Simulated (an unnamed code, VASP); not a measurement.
# BeS: VASP beside the unnamed code

One calculation is typed for both programs; each brings its own data sets and cutoff. How far apart do they land? The cell is taken from a series of VASP runs on this material, whose earlier steps may have relaxed, scaled or displaced it; both programs get it as it stands. Other levels of theory on this material are compared in a session of their own.

Program: the unnamed code. Level of theory: plane waves, with VASP 6.6.1 beside it; band structure at LDA. Results are calculated unless marked as measured.

## 1. Set-up

Symmetry: F-43m, No. 216, cubic system. Conventional cell: a = 4.870 Å, b = 4.870 Å, c = 4.870 Å, α = 90.00°, β = 90.00°, γ = 90.00°. Nearest to S lie 4 Be at 2.11 Å. Be has 4 S at 2.11 Å nearest. Farther neighbours and most contacts between anions are not listed.

Structure file:

```cif
data_structure
_symmetry_space_group_name_H-M 'F-43m'
_symmetry_Int_Tables_number 216
_cell_length_a 4.8703
_cell_length_b 4.8703
_cell_length_c 4.8703
_cell_angle_alpha 90.000
_cell_angle_beta 90.000
_cell_angle_gamma 90.000
_cell_volume 115.52
loop_
_atom_site_label
_atom_site_type_symbol
_atom_site_symmetry_multiplicity
_atom_site_Wyckoff_symbol
_atom_site_fract_x
_atom_site_fract_y
_atom_site_fract_z
_atom_site_occupancy
S1 S 4 d 0.25000 0.25000 0.75000 1
Be1 Be 4 a 0.00000 0.00000 0.00000 1
```

## 2. VASP: band structure, LDA

The same path points are solved in both programs, so levels can be compared one by one.

Lines of VASP's logs that name or quote its potential files are left out.

The input, INCAR:

```
SYSTEM = BeS
PREC = Accurate
ENCUT = 350
EDIFF = 1E-06
NELM = 100
ISMEAR = 0
SIGMA = 0.03
LREAL = .FALSE.
ALGO = Normal
GGA = CA
NBANDS = 16
LORBIT = 11
LWAVE = .FALSE.
LCHARG = .FALSE.
KPAR = 4
LASPH = .TRUE.
```

The input, POSCAR:

```
BeS
1.0
    0.0000000000      2.4351516489      2.4351516489
    2.4351516489      0.0000000000      2.4351516489
    2.4351516489      2.4351516489      0.0000000000
S Be
1 1
Direct
    0.2500000000      0.2500000000      0.2500000000
    0.0000000000      0.0000000000      0.0000000000
```

The input, KPOINTS:

```
Automatic mesh
0
Gamma
8 8 8
0 0 0
```

The input, KPOINTS_OPT:

```
Line mode
10
Line-mode
Reciprocal
  0.00000000   0.00000000   0.00000000 GAMMA
  0.50000000   0.00000000   0.50000000 X

  0.50000000   0.00000000   0.50000000 X
  0.50000000   0.25000000   0.75000000 W

  0.50000000   0.25000000   0.75000000 W
  0.37500000   0.37500000   0.75000000 K

  0.37500000   0.37500000   0.75000000 K
  0.00000000   0.00000000   0.00000000 GAMMA

  0.00000000   0.00000000   0.00000000 GAMMA
  0.50000000   0.50000000   0.50000000 L

  0.50000000   0.50000000   0.50000000 L
  0.62500000   0.25000000   0.62500000 U

  0.62500000   0.25000000   0.62500000 U
  0.50000000   0.25000000   0.75000000 W

  0.50000000   0.25000000   0.75000000 W
  0.50000000   0.50000000   0.50000000 L

  0.50000000   0.50000000   0.50000000 L
  0.37500000   0.37500000   0.75000000 K

  0.62500000   0.25000000   0.62500000 U
  0.50000000   0.00000000   0.50000000 X
```

The projector-augmented-wave data sets are S and Be (LDA family, release 64).

Started as:

```
mpirun -np 4 vasp_std
```

Numbers of over 12 decimals in the logs are rounded to 6 here.

The program printed:

```text
[banner, memory and clock lines left out]
running    4 mpi-ranks, on    1 nodes
 distrk:  each k-point on    1 cores,    4 groups
 distr:  one band on    1 cores,    1 groups

 POSCAR found type information on POSCAR S Be
 POSCAR found :  2 types and       2 ions
 LDA part: xc-table for (Slater(with rela. corr.)+CA(PZ))
 , standard interpolation
 POSCAR, INCAR and KPOINTS ok, starting setup
 FFT: planning ... GRIDC
 FFT: planning ... GRID_SOFT
 FFT: planning ... GRID
 WAVECAR not read
 entering main loop
       N       E                     dE             d eps       ncg     rms          rms(c)
DAV:   1     0.113584252302E+02    0.11358E+02   -0.28977E+03   944   0.316E+02
DAV:   2    -0.107436629366E+02   -0.22102E+02   -0.21403E+02  1272   0.782E+01
DAV:   3    -0.113536220952E+02   -0.60996E+00   -0.60961E+00  1080   0.120E+01
DAV:   4    -0.113556713494E+02   -0.20493E-02   -0.20492E-02  1240   0.786E-01
DAV:   5    -0.113556832865E+02   -0.11937E-04   -0.11937E-04  1096   0.541E-02    0.559E+00
DAV:   6    -0.111868795257E+02    0.16880E+00   -0.97101E-02  1192   0.112E+00    0.371E+00
DAV:   7    -0.111233114010E+02    0.63568E-01   -0.10466E-01  1176   0.121E+00    0.796E-01
DAV:   8    -0.111229885848E+02    0.32282E-03   -0.62900E-03  1064   0.325E-01    0.202E-01
DAV:   9    -0.111229732520E+02    0.15333E-04   -0.33519E-04  1152   0.863E-02    0.137E-01
DAV:  10    -0.111229638073E+02    0.94446E-05   -0.19905E-05  1144   0.153E-02    0.464E-02
DAV:  11    -0.111229655156E+02   -0.17082E-05   -0.15810E-06  1032   0.574E-03    0.642E-03
DAV:  12    -0.111229654819E+02    0.33689E-07   -0.86457E-08   552   0.135E-03
   1 F= -.11122965E+02 E0= -.11122965E+02  d E =-.156074E-21
 Start KPOINTS_OPT (optional k-point list driver)
k-point batch [1-29\100]
       N       E                     dE             ncg
DAV:   1     0.343711571965E+03   -0.68977E+04      936
DAV:   2    -0.289298707009E+03   -0.63301E+03     1248
DAV:   3    -0.308555983838E+03   -0.19257E+02     1144
DAV:   4    -0.308621016672E+03   -0.65033E-01     1192
DAV:   5    -0.308621358850E+03   -0.34218E-03     1160
DAV:   6    -0.308621361250E+03   -0.24001E-05     1192
DAV:   7    -0.308621361269E+03   -0.19706E-07      928
[...]
k-point batch [88-100\100]
       N       E                     dE             ncg
DAV:   1     0.412172841464E+04   -0.35214E+04      416
DAV:   2     0.384602935400E+04   -0.27570E+03      576
DAV:   3     0.383847263760E+04   -0.75567E+01      520
DAV:   4     0.383844433966E+04   -0.28298E-01      552
DAV:   5     0.383844416544E+04   -0.17423E-03      528
DAV:   6     0.383844416404E+04   -0.13924E-05      528
DAV:   7     0.383844416403E+04   -0.11568E-07      432
```

OUTCAR, selected parts (step 2):

```text
ion  position               nearest neighbor table
   1  0.250  0.250  0.250-   2 2.11   2 2.11   2 2.11   2 2.11
   2  0.000  0.000  0.000-   1 2.11   1 2.11   1 2.11   1 2.11

  LATTYP: Found a face centered cubic cell.
 ALAT       =     4.8703032978

 Subroutine GETGRP returns: Found 24 space group operations
 (whereof 24 operations were pure point group operations)

The static configuration has the point symmetry T_d .

 Found     29 irreducible k-points:

   k-points           NKPTS =     29   k-points in BZ     NKDIM =     29   number of bands    NBANDS=     16

   dimension x,y,z NGX =    24 NGY =   24 NGZ =   24
   dimension x,y,z NGXF=    48 NGYF=   48 NGZF=   48

   ENCUT  =  350.0 eV  25.72 Ry    5.07 a.u.   5.25  5.25  5.25*2*pi/ulx,y,z

   NELECT =       8.0000    total number of electrons

 k-points in reciprocal lattice and weights: Automatic mesh
   0.00000000  0.00000000  0.00000000       0.002
   0.12500000  0.00000000  0.00000000       0.016
   0.25000000  0.00000000  0.00000000       0.016
   0.37500000  0.00000000  0.00000000       0.016
   0.50000000  0.00000000  0.00000000       0.008
   0.12500000  0.12500000  0.00000000       0.012
   0.25000000  0.12500000  0.00000000       0.047
   0.37500000  0.12500000  0.00000000       0.047
   0.50000000  0.12500000  0.00000000       0.047
[...]
-0.37500000  0.50000000  0.12500000       0.023
  -0.25000000  0.50000000  0.25000000       0.012

 average (electrostatic) potential at core
       1 -86.8655       2 -31.9227

 E-fermi :   4.0932

 k-point     1 :       0.0000    0.0000    0.0000
  band No.  band energies     occupation
      1      -9.6720      2.00000
      2       3.9011      2.00000
      3       3.9011      2.00000
      4       3.9011      2.00000
      5       9.4514      0.00000
      6       9.4514      0.00000
      7       9.4514      0.00000
      8       9.4708      0.00000
      9      16.6942      0.00000
    ...

 k-point     2 :       0.1250    0.0000    0.0000
  band No.  band energies     occupation
      1      -9.4964      2.00000
      2       2.6954      2.00000
      3       3.7021      2.00000
      4       3.7021      2.00000
      5       9.3096      0.00000
      6       9.8036      0.00000
      7       9.8036      0.00000
      8      10.8307      0.00000
      9      15.9620      0.00000
    ...

 k-point     3 :       0.2500    0.0000    0.0000
  band No.  band energies     occupation
      1      -9.0122      2.00000
      2       0.6008      2.00000
      3       3.3063      2.00000
      4       3.3063      2.00000
      5       9.2726      0.00000
      6      10.3442      0.00000
      7      10.3442      0.00000
      8      12.9012      0.00000
      9      15.6974      0.00000
    ...

  Total       -0.7635580     -0.7635580     -0.7635580      0.0000000      0.0000000      0.0000000
  in kB      -42.3588896    -42.3588896    -42.3588896      0.0000000      0.0000000      0.0000000
  external PRESSURE =     -42.3588896 kB  Pullay stress =       0.0000000 kB

  energy-cutoff  :      350.00
  volume of cell :       28.88
      direct lattice vectors                 reciprocal lattice vectors
     0.000000000  2.435151649  2.435151649    -0.205326022  0.205326022  0.205326022
     2.435151649  0.000000000  2.435151649     0.205326022 -0.205326022  0.205326022
     2.435151649  2.435151649  0.000000000     0.205326022  0.205326022 -0.205326022

 POSITION                                       TOTAL-FORCE (eV/Angst)
 -----------------------------------------------------------------------------------
      1.21758      1.21758      1.21758        -0.000000     -0.000000     -0.000000
      0.00000      0.00000      0.00000         0.000000      0.000000      0.000000
 -----------------------------------------------------------------------------------
    total drift:                                0.000000      0.000000      0.000000

  FREE ENERGIE OF THE ION-ELECTRON SYSTEM (eV)
  ---------------------------------------------------
  free  energy   TOTEN  =       -11.1229654819 eV

  energy  without entropy=      -11.1229654819  energy(sigma->0) =      -11.12296548

 total charge
# of ion       s       p       d       tot
------------------------------------------
    1        1.304   2.510   0.000   3.813
    2        0.382   0.650   0.000   1.031
--------------------------------------------------
tot          1.685   3.159   0.000   4.845

[... 3 further parts left out ...]
```

The run ends at a pressure of -4.24 GPa.

## 3. The unnamed code: band structure, LDA

The unnamed code runs on its default PAW (the set named soft_2) files.

The same cell, functional (in two slightly different forms), mesh and smearing now go to the unnamed code, which takes its cutoff from its data sets.

The input, input.yaml:

```yaml
crystal:
  lattice:
    - [0.0, 2.4351516489, 2.4351516489]
    - [2.4351516489, 0.0, 2.4351516489]
    - [2.4351516489, 2.4351516489, 0.0]
  atoms:
    - { symbol: S, position: [0.25, 0.25, 0.25] }
    - { symbol: Be, position: [0.0, 0.0, 0.0] }
hamiltonian:
  xc: lda
  pseudopotentials: { kind: paw }
kpoints:
  mp_grid: { grid: [8, 8, 8] }
  band_path:
    path:
      - [0.0, 0.0, 0.0]
      - [0.16667, 0.0, 0.16667]
      - [0.33333, 0.0, 0.33333]
      - [0.5, 0.0, 0.5]
      - [0.5, 0.08333, 0.58333]
      - [0.5, 0.19444, 0.69444]
      - [0.5, 0.25, 0.75]
      - [0.45833, 0.29167, 0.75]
      - [0.40278, 0.34722, 0.75]
      - [0.375, 0.375, 0.75]
      - [0.20833, 0.20833, 0.41667]
      - [0.08333, 0.08333, 0.16667]
      - [0.0, 0.0, 0.0]
      - [0.22222, 0.22222, 0.22222]
      - [0.38889, 0.38889, 0.38889]
      - [0.51389, 0.47222, 0.51389]
      - [0.55556, 0.38889, 0.55556]
      - [0.61111, 0.27778, 0.61111]
      - [0.61111, 0.25, 0.63889]
      - [0.56944, 0.25, 0.68056]
      - [0.51389, 0.25, 0.73611]
      - [0.5, 0.27778, 0.72222]
      - [0.5, 0.38889, 0.61111]
      - [0.5, 0.47222, 0.52778]
      - [0.48611, 0.48611, 0.52778]
      - [0.43056, 0.43056, 0.63889]
      - [0.38889, 0.38889, 0.72222]
      - [0.59722, 0.19444, 0.59722]
      - [0.55556, 0.11111, 0.55556]
      - [0.5, 0.0, 0.5]
    npoints: 1
scf:
  occupations: { method: gaussian, width: 0.03 }
  n_extra_bands: 7
output:
  forces: true
  stress: true
  eigenvalues: true
  write_density: true
  write_potential: true
  elf: true
  volumetric_format: npy
```

Started as:

```
dft run input.yaml --threads 2 --pin off --max-ram 4608MiB --backend cpu --events-out ev --progress --plain --runs-dir out
```

The program printed:

```text
scf.n_extra_bands = 7 over 4 filled bands (N_el = 8.0): the run solves 11 bands
Engine: dft, aarch64-unknown-linux-gnu
Pseudopotentials: kind: paw
Pseudopotential: S, paw, valence charge 6, recommended cutoff 420 eV (normal), S.paw
Pseudopotential: Be, paw, valence charge 2, recommended cutoff 420 eV (normal), Be.paw
Functional definition: SPW92
  exchange = slater_x
  correlation = pw_c
Crystal: 2 atoms, lattice volume = 28.881 Å³
Basis set: ecut = 420 eV, 537 PW (Γ)
Bands: 11, of which v1, the nominal top of the filled ones, is band 4 counted from 1 (3 counted from 0)
Symmetry: 24 space group operations
Space group: F-43m (ITA 216), of the structure as read, at distance tolerance 3.1e-5 Å
k-points: 29 of 512 (time reversal used)
Non-local potential: S, projectors of the file, l = 0: 2, l = 1: 2, l = 2: 2
Non-local potential: Be, projectors of the file, l = 0: 2, l = 1: 2, l = 2: 1
PAW form: soft (Blöchl's): semilocal exchange-correlation on the pseudo side does not see the compensation charge
PAW frozen core: S, regenerated for the run's functional, and the local potential with it (the file was generated under x = pbe(κ = 0.804, μ = 0.219515), c = pbe(β = 0.066725))
PAW frozen core: Be, regenerated for the run's functional, and the local potential with it (the file was generated under x = pbe(κ = 0.804, μ = 0.219515), c = pbe(β = 0.066725))
PAW one-centre angular grid: S, 110 points (default); XC on 64 Gauss nodes
PAW one-centre angular grid: Be, 110 points (default); XC on 64 Gauss nodes
Initial density: superposition of atomic densities (neutral atoms: chi_scale 0, normalization atom), corrected by the library's trained network
Initial wavefunctions: pseudopotential atomic-orbital guess
Functional: x = slater, c = lda
SCF iter   1: F=—  HF=-960.001843 eV  |F-HF|=—  |Δ(HF+E_count)|=         —  Δρ=4.49e-3  dr2=3.72e-3  ethr=1.77e-3  ⟨swp⟩=5.3  Hψ=2244  notcnv=0
preconditioner: auto → none  [insulator: Δε(μ)=2.897 eV  Ē_g=15.370 eV  σ=0.030 eV  W_gap=1.00  n_scr=0 (ndim 8)  ℏωp=19.5 eV  f_vac=0.000  D(μ)=0.00/eV (n_scr^D=0)  ε∞_Penn≈2.6]
SCF iter   2: F=—  HF=-960.001017 eV  |F-HF|=—  |Δ(HF+E_count)|=   8.25e-4  Δρ=2.14e-3  dr2=7.35e-4  ethr=4.65e-5  ⟨swp⟩=1.0  Hψ=551  notcnv=0  defer=35
SCF iter   3: F=—  HF=-960.000857 eV  |F-HF|=—  |Δ(HF+E_count)|=   1.60e-4  Δρ=1.71e-4  dr2=8.27e-6  ethr=9.18e-6  ⟨swp⟩=1.0  Hψ=246  notcnv=0  defer=35
SCF iter   4: F=—  HF=-960.000856 eV  |F-HF|=—  |Δ(HF+E_count)|=   1.59e-6  Δρ=7.72e-5  dr2=2.51e-6  ethr=1.03e-7  ⟨swp⟩=2.0  Hψ=355  notcnv=0  defer=35
iter 5 did not close the SCF: its close was put off for the readings that it lacked (scf_convergence_deferred on its scf_iter line)
SCF iter   5: F=-960.000855 eV  HF=-960.000855 eV  |F-HF|=2.55e-8  |Δ(HF+E_count)|=   8.81e-7  Δρ=1.30e-5  dr2=4.85e-8  ethr=3.13e-8  ⟨swp⟩=2.2  Hψ=341  notcnv=0  defer=35
SCF iter   6: F=-960.000855 eV  HF=-960.000855 eV  |F-HF|=3.23e-9  |Δ(HF+E_count)|=   6.97e-9  Δρ=3.27e-6  dr2=4.51e-9  ethr=6.06e-10  ⟨swp⟩=8.5  Hψ=1845  notcnv=0
SCF 1 converged in 6 iterations: F = -960.000855 eV  dr2 = 4.51e-9
  greatest PAW one-centre occupation: 0.837 electrons in one spin orbital (limit 2), on the S atom at site 0 (counted from 0), in its partial waves of l = 0
NSCF: frozen V_eff on 30 k-points
SCF converged after 6 iterations
Free energy (F): -960.000855 eV
Harris-Foulkes:  -960.000855 eV  (|F-HF|=3.23e-9)
Internal energy: -960.000855 eV  (E = F + TS)
E sigma→0 (E₀):  -960.000855 eV
Fermi energy:    6.483892 eV
--- Per-component energies (eV) ---
  E_band       = -0.810045
  E_kinetic    = 128.217208
  E_local      = -118.318494  (includes V_loc(G=0)·N_el)
  E_nonlocal   = 33.881392
  E_hartree    = 35.732921
  E_xc         = -116.170763
  E_vxc        = -108.999440  (∫ρ·V_xc dr)
  E_paw        = -623.960274  (= ΣΔE_a)
  E_vpaw       = -7.056963  (= ΣTr[D̂ρ^β])
  E_aug_tail   = 0.000001  (compensation charges beyond the density's cutoff)
  E_ewald      = -299.566332
  E_core_change = 0.183485  (= ΣΔE_core)
  E_smearing   = -0.000000  (= −TS)
  E_closure    = 0.000000  (closes the sum)
  Σ components = -960.000855   (vs F -960.000855, Δ=0.00e0)
--- Forces (eV/Å), atoms counted from 1 ---
  atom   1  S      0.00000000    -0.00000000     0.00000000
  atom   2  Be     0.00000000    -0.00000000     0.00000000
  max |Σ_I F_I| component: 3.49e-16 eV/Å
--- Stress (GPa, compression-positive) ---
       -4.299918       0.000000      -0.000000
       -0.000000      -4.299918       0.000000
       -0.000000       0.000000      -4.299918
  P = ⅓ Tr σ = -4.2999 GPa (-42.999 kbar)
--- Band table (eV; the first three rows and the last of 29) ---
  k-point 0: bands = [-8.5641, 5.0218, 5.0218, 5.0218, 10.5442, 10.5442, 10.5442, 10.5744, ... 3 higher]
  k-point 1: bands = [-8.3888, 3.8157, 4.8230, 4.8230, 10.4074, 10.8953, 10.8953, 11.9289, ... 3 higher]
  k-point 2: bands = [-7.9057, 1.7215, 4.4274, 4.4274, 10.3694, 11.4325, 11.4325, 13.9999, ... 3 higher]
  k-point 28: bands = [-6.3834, 0.8236, 1.1556, 1.6722, 11.3024, 12.8961, 13.2151, 13.7256, ... 3 higher]
```

Elapsed: 0.9 s, on 2 threads of Arm Neoverse V1, shared host; peak memory 0.26 GiB.

## 4. Comparison

Known differences besides the potentials themselves: the two LDA forms differ slightly; the cutoff is 420 eV in the unnamed code and 350 eV in VASP; VASP's log shows a relativistic correction to its local exchange, the unnamed code's none. Total energies have different zeros and are not compared.

Compared:

| quantity | unnamed code | VASP | difference |
| --- | --- | --- | --- |
| pressure (GPa) | -4.30 | -4.24 | -0.06 |
| gap over the path points (eV) | 2.924 | 2.930 | -0.006 |

Levels at points of the path, from each program's valence-band top (eV; 3 filled, then empty):

| k (reciprocal lattice) | unnamed code | VASP |
| --- | --- | --- |
| 0.000 0.000 0.000 | 0.00 0.00 0.00 5.52 5.52 5.52 | 0.00 0.00 0.00 5.55 5.55 5.55 |
| 0.167 0.000 0.167 | -1.54 -0.93 -0.93 4.81 7.03 7.07 | -1.54 -0.93 -0.93 4.83 7.05 7.11 |
| 0.333 0.000 0.333 | -3.83 -2.16 -2.16 3.67 5.48 10.08 | -3.83 -2.16 -2.16 3.68 5.50 10.14 |
| 0.500 0.000 0.500 | -4.98 -2.63 -2.63 2.92 4.79 12.44 | -4.98 -2.63 -2.63 2.93 4.81 12.51 |
| 0.500 0.083 0.583 | -4.87 -2.86 -2.84 3.51 5.26 11.72 | -4.87 -2.87 -2.84 3.52 5.29 11.77 |
| 0.500 0.194 0.694 | -4.42 -3.60 -3.28 5.53 7.03 9.06 | -4.42 -3.60 -3.28 5.54 7.07 9.09 |
| 0.500 0.250 0.750 | -4.20 -3.87 -3.35 6.28 7.87 8.19 | -4.20 -3.87 -3.35 6.30 7.93 8.22 |
| 0.458 0.292 0.750 | -4.33 -3.92 -3.01 5.63 7.51 8.81 | -4.33 -3.93 -3.01 5.64 7.55 8.85 |
| 0.403 0.347 0.750 | -4.49 -4.07 -2.31 4.39 7.35 10.00 | -4.49 -4.08 -2.31 4.40 7.39 10.05 |
| 0.375 0.375 0.750 | -4.51 -4.10 -2.18 4.19 7.33 10.31 | -4.51 -4.10 -2.18 4.20 7.37 10.37 |

Among the levels compared at these points, filled levels agree within 3 meV and empty ones within 68 meV.

## 5. Summary of results

| Quantity | Value |
| --- | --- |
| difference in gap over the path points (band structure, LDA) | -0.0063 eV |

The difference in gap over the path points is -0.0063 eV (band structure, LDA), within the 0.08 eV picked in this series as the mark of a large difference. 6 further runs of this series are not shown here. Such differences can come from data sets, numerical settings and the points named under the comparisons, not from the functional's error against experiment.

[Lines on the potential files, build, host, timing and source positions are cut from VASP's logs without a mark.]

[Logs are printed without paths, hosts, clocks, repeated set-up lines and the standing remarks that a program may print on its own settings, such as how far it seeks lower states.]

[Hosts, paths, dates, database ids (printed as entryN), source tags and the programs' standing remarks are cut or masked in the printed files.]
